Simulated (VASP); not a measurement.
# Be3N2 (P-3m1) in VASP: further runs, part 2 of 2

VASP 6.6.1. The steps go on from the part before.

## Step 3: Single point, PBEsol

INCAR reads:

```
PREC = Accurate ; ENCUT = 520
EDIFF = 1E-6 ; ISMEAR = 0
SIGMA = 0.01 ; LREAL = F
LASPH = T ; NELM = 60
ALGO = Normal ; ISIF = 2
LWAVE = F ; LCHARG = F
GGA = PS ; NBANDS = 16
```

KPOINTS reads:

```
Automatic mesh
0
Gamma
  8 8 4
```

POSCAR reads:

```
Be3N2
1.0
    2.8177780000      0.0000000000      0.0000000000
   -1.4088890000      2.4402673302      0.0000000000
    0.0000000000      0.0000000000      4.6670220000
Be N
3 2
Direct
    0.0000000000      0.0000000000      0.0000000000
    0.6666666667      0.3333333333      0.6496330000
    0.3333333333      0.6666666667      0.3503670000
    0.3333333333      0.6666666667      0.7470580000
    0.6666666667      0.3333333333      0.2529420000
```

Potentials or basis: VASP PAW PBE potentials, release 64 (Be, N).

Started as:

```sh
> cat potpaw_PBE.64/Be/POTCAR potpaw_PBE.64/N/POTCAR > POTCAR
> mpirun -np 1 vasp_std > vasp.out
```

OUTCAR:

```text
PREC = Accurate
   ENCUT = 520
   EDIFF = 1E-6
   ISMEAR = 0
   LREAL = F
   LASPH = T
   NELM = 60
   ISIF = 2
   GGA = PS

 ion  position               nearest neighbor table
   1  0.000  0.000  0.000-   4 2.01   5 2.01   4 2.01   5 2.01   5 2.01   4 2.01   2 2.31   3 2.31
                             3 2.31   2 2.31   3 2.31   2 2.31
   2  0.667  0.333  0.650-   4 1.69   4 1.69   4 1.69   5 1.85   3 2.14   3 2.14   3 2.14   1 2.31
                             1 2.31   1 2.31
   3  0.333  0.667  0.350-   5 1.69   5 1.69   5 1.69   4 1.85   2 2.14   2 2.14   2 2.14   1 2.31
                             1 2.31   1 2.31
   4  0.333  0.667  0.747-   2 1.69   2 1.69   2 1.69   3 1.85   1 2.01   1 2.01   1 2.01
   5  0.667  0.333  0.253-   3 1.69   3 1.69   3 1.69   2 1.85   1 2.01   1 2.01   1 2.01

  LATTYP: Found a hexagonal cell.
 ALAT       =     2.8177780000
 C/A-ratio  =     1.6562773930

  Lattice vectors:

 A1 = (   2.8177780000,   0.0000000000,   0.0000000000)
 A2 = (  -1.4088890000,   2.4402673302,   0.0000000000)
 A3 = (   0.0000000000,   0.0000000000,   4.6670220000)

Analysis of symmetry for initial positions (statically):
=====================================================================
 Subroutine PRICEL returns:
 Original cell was already a primitive cell.

 Routine SETGRP: Setting up the symmetry group for a
 hexagonal supercell.

 Subroutine GETGRP returns: Found 12 space group operations
 (whereof 12 operations were pure point group operations)
 out of a pool of 24 trial point group operations.

The static configuration has the point symmetry D_3d.

Analysis of symmetry for dynamics (positions and initial velocities):
=====================================================================
 Subroutine PRICEL returns:
 Original cell was already a primitive cell.

 Routine SETGRP: Setting up the symmetry group for a
 hexagonal supercell.

 Subroutine GETGRP returns: Found 12 space group operations
 (whereof 12 operations were pure point group operations)
 out of a pool of 24 trial point group operations.

The dynamic configuration has the point symmetry D_3d.

 Subroutine INISYM returns: Found 12 space group operations
 (whereof 12 operations are pure point group operations),
 and found     1 'primitive' translations

----------------------------------------------------------------------------------------

                                     Primitive cell

  volume of cell :      32.0911

  direct lattice vectors                    reciprocal lattice vectors
     2.817778000  0.000000000  0.000000000     0.354889562  0.204895584  0.000000000
    -1.408889000  2.440267330  0.000000000     0.000000000  0.409791168  0.000000000
     0.000000000  0.000000000  4.667022000     0.000000000  0.000000000  0.214269399

  length of vectors
     2.817778000  2.817778000  4.667022000     0.409791168  0.409791168  0.214269399

  position of ions in fractional coordinates (direct lattice)
     0.000000000  0.000000000  0.000000000
     0.666666667  0.333333333  0.649633000
     0.333333333  0.666666667  0.350367000
     0.333333333  0.666666667  0.747058000
[... 38 lines left out ...]
  0.000000  0.000000  0.000000      1.000000
  0.125000 -0.000000  0.000000      6.000000
  0.250000 -0.000000  0.000000      6.000000
  0.375000 -0.000000  0.000000      6.000000
  0.500000 -0.000000  0.000000      3.000000
  0.125000  0.125000  0.000000      6.000000
[... 16 lines left out ...]
 -0.125000  0.500000  0.250000     12.000000
  0.250000  0.250000  0.250000     12.000000
 [... further k-points ...]
   k-points           NKPTS =     35   k-points in BZ     NKDIM =     35   number of bands    NBANDS=     16
   number of dos      NEDOS =    301   number of ions     NIONS =      5
   total plane-waves  NPLWV =  20736
   dimension x,y,z NGX =    24 NGY =   24 NGZ =   36
   dimension x,y,z NGXF=    48 NGYF=   48 NGZF=   72
   ions per type =               3   2
   NGX,Y,Z   is equivalent  to a cutoff of  14.16, 14.16, 12.82 a.u.
   NGXF,Y,Z  is equivalent  to a cutoff of  28.32, 28.32, 25.65 a.u.
 SYSTEM =  unknown system
   PREC   = accura    normal or accurate (medium, high low for compatibility)
   ISTART =      0    job   : 0-new  1-cont  2-samecut
   ICHARG =      2    charge: 1-file 2-atom 10-const
   ISPIN  =      1    spin polarized calculation?
   LNONCOLLINEAR =      F non collinear calculations
   LSORBIT =      F    spin-orbit coupling
   LASPH  =      T    aspherical Exc in radial PAW
   ENCUT  =  520.0 eV  38.22 Ry    6.18 a.u.   5.24  5.24  8.68*2*pi/ulx,y,z
   NELM   =     60;   NELMIN=  2; NELMDL= -5     # of ELM steps
   EDIFF  = 0.1E-05   stopping-criterion for ELM
   LREAL  =      F    real-space projection
   EDIFFG = 0.1E-04   stopping-criterion for IOM
   NSW    =      0    number of steps for IOM
   IBRION =     -1    ionic relax: 0-MD 1-quasi-New 2-CG
   NFREE  =      0    steps in history (QN), initial steepest desc. (CG)
   ISIF   =      2    stress and relaxation
   ISYM   =      2    0-nonsym 1-usesym 2-fastsym
   POTIM  = 0.5000    time-step for ionic-motion
   TEBEG  =    0.0;   TEEND  =   0.0 temperature during run
   PSTRESS=    0.0 pullay stress
   NELECT =      16.0000    total number of electrons
   NUPDOWN=      -1.0000    fix difference up-down
   EMIN   =  10.00;   EMAX   =-10.00  energy-range for DOS
   EFERMI =   0.00;   METHOD = LEGACY
   ISMEAR =     0;   SIGMA  =   0.01  broadening in eV -4-tet -1-fermi 0-gaus
   EFERMI_NEDOS =   21; number of points for ismear=-14 and -15
   IALGO  =     38    algorithm
   IMIX   =      4    mixing-type and parameters
     AMIX     =   0.40;   BMIX     =  1.00
     AMIX_MAG =   1.60;   BMIX_MAG =  1.00
  volume/ion in A,a.u.               =       6.42        43.31
  Fermi-wavevector in a.u.,A,eV,Ry     =   1.298136  2.453121 22.927949  1.685157
  Thomas-Fermi vector in A             =   2.429484
   LORBIT       =      0    0 simple, 1 ext, 2 COOP (PROOUT), +10 PAW based schemes
   GGA     = PS    functional components
   LHFCALC =     F    Hartree Fock is set to
   AEXX    =    0.0000 exact exchange contribution
   IVDW    =     0    specifies the selected vdW correction
   LEPSILON=     F    determine dielectric tensor
   LRPA    =     F    only Hartree local field effects (RPA)
 non-spin polarized calculation
 Gauss-broadening in eV      SIGMA  =   0.01
  energy-cutoff  :      520.00
  volume of cell :       32.09
 maximum number of plane-waves:       881
 NGX is ok and might be reduce to    24
   NGX = 11   NGY = 11   NGZ = 17

 number of electron      15.9999999 magnetization

 Free energy of the ion-electron system (eV)
  ---------------------------------------------------
  ext. energy  EPLUGINS =         0.00000000
  ---------------------------------------------------
  free energy    TOTEN  =       -34.00299601 eV

  energy without entropy =      -34.00299601  energy(sigma->0) =      -34.00299601

 E-fermi :   7.0209     XC(G=0): -11.8804

 val. band max:        6.9590806186   @ k =   0.1250  -0.0000   0.0000
 cond. band min:      11.1517595561   @ k =   0.5000  -0.0000   0.5000
 fundamental gap:      4.1926789375
 Fermi energy:         7.0208990303

 k-point     1 :       0.0000    0.0000    0.0000
  band No.  band energies     occupation
      1     -10.1081      2.00000
      2      -7.4977      2.00000
      3      -1.3057      2.00000
      4       5.5160      2.00000
      5       5.5160      2.00000
      6       6.6357      2.00000
[... 433 lines left out ...]
      3       0.2599      2.00000
      4       0.5147      2.00000
      5       2.0951      2.00000
      6       2.6686      2.00000
[... 8 lines left out ...]
     15      19.9928      0.00000
     16      21.4111      0.00000

 [... further k-points ...]

------------------------ aborting loop because EDIFF is reached ----------------------------------------

  FORCE on cell =-STRESS in cart. coord.  units (eV):
  Direction    XX          YY          ZZ          XY          YZ          ZX
  --------------------------------------------------------------------------------------
  -------------------------------------------------------------------------------------
  Total       -0.5352106     -0.5352106     -0.6298505      0.0000000      0.0000000     -0.0000000
  in kB      -26.7209090    -26.7209090    -31.4459015      0.0000000      0.0000000     -0.0000000
  external PRESSURE =     -28.2959065 kB  Pullay stress =       0.0000000 kB

 VOLUME and BASIS-vectors are now :
 -----------------------------------------------------------------------------
  energy-cutoff  :      520.00
  volume of cell :       32.09
      direct lattice vectors                 reciprocal lattice vectors
     2.817778000  0.000000000  0.000000000     0.354889562  0.204895584  0.000000000
    -1.408889000  2.440267330  0.000000000     0.000000000  0.409791168  0.000000000
     0.000000000  0.000000000  4.667022000     0.000000000  0.000000000  0.214269399

 POSITION                                       TOTAL-FORCE (eV/Angst)
 -----------------------------------------------------------------------------------
      0.00000      0.00000      0.00000         0.000000      0.000000      0.000000
      1.40889      0.81342      3.03185         0.000000     -0.000000     -0.019960
     -0.00000      1.62684      1.63517         0.000000     -0.000000      0.019960
     -0.00000      1.62684      3.48654        -0.000000      0.000000      0.040985
      1.40889      0.81342      1.18049         0.000000     -0.000000     -0.040985
 -----------------------------------------------------------------------------------
    total drift:                                0.000000     -0.000000     -0.000000

  FREE ENERGIE OF THE ION-ELECTRON SYSTEM (eV)
  ---------------------------------------------------
  free  energy   TOTEN  =       -34.0029960108 eV

  energy  without entropy=      -34.0029960108  energy(sigma->0) =      -34.00299601
```

OSZICAR:

```text
N       E                     dE             d eps       ncg     rms          rms(c)
DAV:   1     0.390536536697E+02    0.39054E+02   -0.78589E+03  1120   0.939E+02
DAV:   2    -0.332241928973E+02   -0.72278E+02   -0.66072E+02  1584   0.218E+02
DAV:   3    -0.363834175842E+02   -0.31592E+01   -0.31423E+01  1528   0.436E+01
DAV:   4    -0.364080204644E+02   -0.24603E-01   -0.24593E-01  1272   0.446E+00
DAV:   5    -0.364082818694E+02   -0.26141E-03   -0.26138E-03  1496   0.358E-01    0.869E+00
DAV:   6    -0.340796484726E+02    0.23286E+01   -0.38748E+00  1512   0.156E+01    0.327E+00
DAV:   7    -0.340291720220E+02    0.50476E-01   -0.41770E-01  1408   0.476E+00    0.234E+00
DAV:   8    -0.340083100081E+02    0.20862E-01   -0.64401E-02  1472   0.220E+00    0.603E-01
DAV:   9    -0.340029148972E+02    0.53951E-02   -0.14139E-02  1432   0.103E+00    0.116E-01
DAV:  10    -0.340029893514E+02   -0.74454E-04   -0.63324E-04  1368   0.224E-01    0.534E-02
DAV:  11    -0.340029960549E+02   -0.67035E-05   -0.27931E-05  1520   0.432E-02    0.254E-02
DAV:  12    -0.340029960108E+02    0.44132E-07   -0.99335E-06  1552   0.226E-02
   1 F= -.34002996E+02 E0= -.34002996E+02  d E =-.334737E-20
```

It took 28 s on 1 thread of Intel Xeon 8259CL, shared host; peak memory 0.15 GiB.

What came out:

```yaml
Free_energy: -34.0030 eV
Pressure: -2.8 GPa
Largest_force: 0.041 eV/Å
Band_gap_on_the_k_mesh: 4.19 eV (least direct gap 5.95 eV)
```

Forces on the atoms (eV/Å):
```
Be   0.000  0.000  0.000
Be   0.000  0.000 -0.020
Be   0.000  0.000  0.020
N    0.000  0.000  0.041
N    0.000  0.000 -0.041
```

Levels at points of the mesh, in eV from the valence-band top:
| k point | band 6 | band 7 | band 8 | band 9 | band 10 | band 11 |
| --- | --- | --- | --- | --- | --- | --- |
| (0.00, 0.00, 0.00) | -0.32 | -0.32 | -0.02 | 6.34 | 7.12 | 8.32 |
| (0.50, 0.00, 0.00) | -3.97 | -2.60 | -1.53 | 5.77 | 7.38 | 8.02 |
| (0.00, 0.00, 0.50) | -1.22 | -0.53 | -0.53 | 6.60 | 7.92 | 7.92 |
| (0.50, 0.00, 0.50) | -2.72 | -2.42 | -2.34 | 4.19 | 7.00 | 7.67 |

Caveat: the PAW data sets were made with another functional, which shifts forces and pressure a little.

## Step 4: Single point, r2SCAN

POSCAR is that of step 3.

INCAR.step1 reads:

```
SYSTEM = Be3N2
PREC = Accurate
ENCUT = 520
ISMEAR = 0
SIGMA = 0.01
LREAL = .FALSE.
LASPH = .TRUE.
NELM = 80
NBANDS = 16
GGA = PE
ALGO = Normal
EDIFF = 1E-4
LWAVE = .TRUE.
LCHARG = .FALSE.
```

INCAR.step2 reads:

```
SYSTEM = Be3N2
PREC = Accurate
ENCUT = 520
EDIFF = 1E-6
ISMEAR = 0
SIGMA = 0.01
LREAL = .FALSE.
LASPH = .TRUE.
NELM = 80
ALGO = Normal
ISIF = 2
LWAVE = .FALSE.
LCHARG = .TRUE.
METAGGA = R2SCAN
LMIXTAU = .TRUE.
LELF = .TRUE.
LVHAR = .TRUE.
NBANDS = 16
ISTART = 1
```

KPOINTS reads:

```
Automatic mesh
0
G
  8 8 4
  0 0 0
```

Started as:

```sh
> cat potpaw_PBE.64/Be/POTCAR potpaw_PBE.64/N/POTCAR > POTCAR
> cp INCAR.step1 INCAR
> mpirun -np 1 vasp_std > vasp.out
> cp INCAR.step2 INCAR
> mpirun -np 1 vasp_std > vasp.out
```

Run time: 1.8 min. Hardware: 1 thread of Intel Xeon 8259CL, shared host; peak memory 0.16 GiB.

The run converged. Its results:

* Free energy: -36.3229 eV
* Pressure: -2.3 GPa
* Largest force: 0.045 eV/Å
* Band gap on the k mesh: 4.98 eV (least direct gap 6.80 eV)

Forces in eV/Å, atoms in the order of the input:
```
Be   0.000  0.000  0.000
Be   0.000  0.000  0.035
Be   0.000  0.000 -0.035
N    0.000  0.000 -0.045
N    0.000  0.000  0.045
```

Stress tensor (GPa, compression positive):
```
-2.87  0.00  0.00
 0.00 -2.87  0.00
 0.00  0.00 -1.28
```

Levels at points of the mesh, in eV from the valence-band top:
```tsv
k point	band 4	band 5	band 6	band 7	band 8	band 9	band 10	band 11	band 12	band 13
(0.00, 0.00, 0.00)	-1.51	-1.51	-0.35	-0.35	-0.01	7.13	7.99	9.27	9.27	11.96
(0.50, 0.00, 0.00)	-6.55	-4.98	-4.06	-2.60	-1.59	6.58	8.25	8.82	9.68	11.79
(0.00, 0.00, 0.50)	-3.98	-1.26	-1.26	-0.58	-0.58	7.47	8.83	8.83	9.74	10.72
(0.50, 0.00, 0.50)	-7.15	-3.23	-2.79	-2.50	-2.38	4.98	7.88	8.50	9.77	12.19
```

Caveat: the PAW data sets were made with another functional, which shifts forces and pressure a little. A k mesh can miss the band edges.

## Step 5: Overview

```tsv
level	potentials or basis	gap on the mesh (eV)	pressure (GPa)	largest force (eV/Å)
LDA	VASP PAW LDA potentials, release 64 (Be, N)	4.25	-9.5	0.10
PBEsol	VASP PAW PBE potentials, release 64 (Be, N)	4.19	-2.8	0.04
r2SCAN	VASP PAW PBE potentials, release 64 (Be, N)	4.98	-2.3	0.05
```

Alike in all rows: task single point; no spin polarisation; cell as given; k mesh 8 × 8 × 4; cutoff (eV) 520; smearing gaussian 0.01 eV.

Caveats: the PAW data sets were made with another functional, which shifts forces and pressure a little (at least some runs); the cell stands under tension (at least some runs).

Total energies depend on the potentials used, so only differences within one code and one set of settings carry meaning.
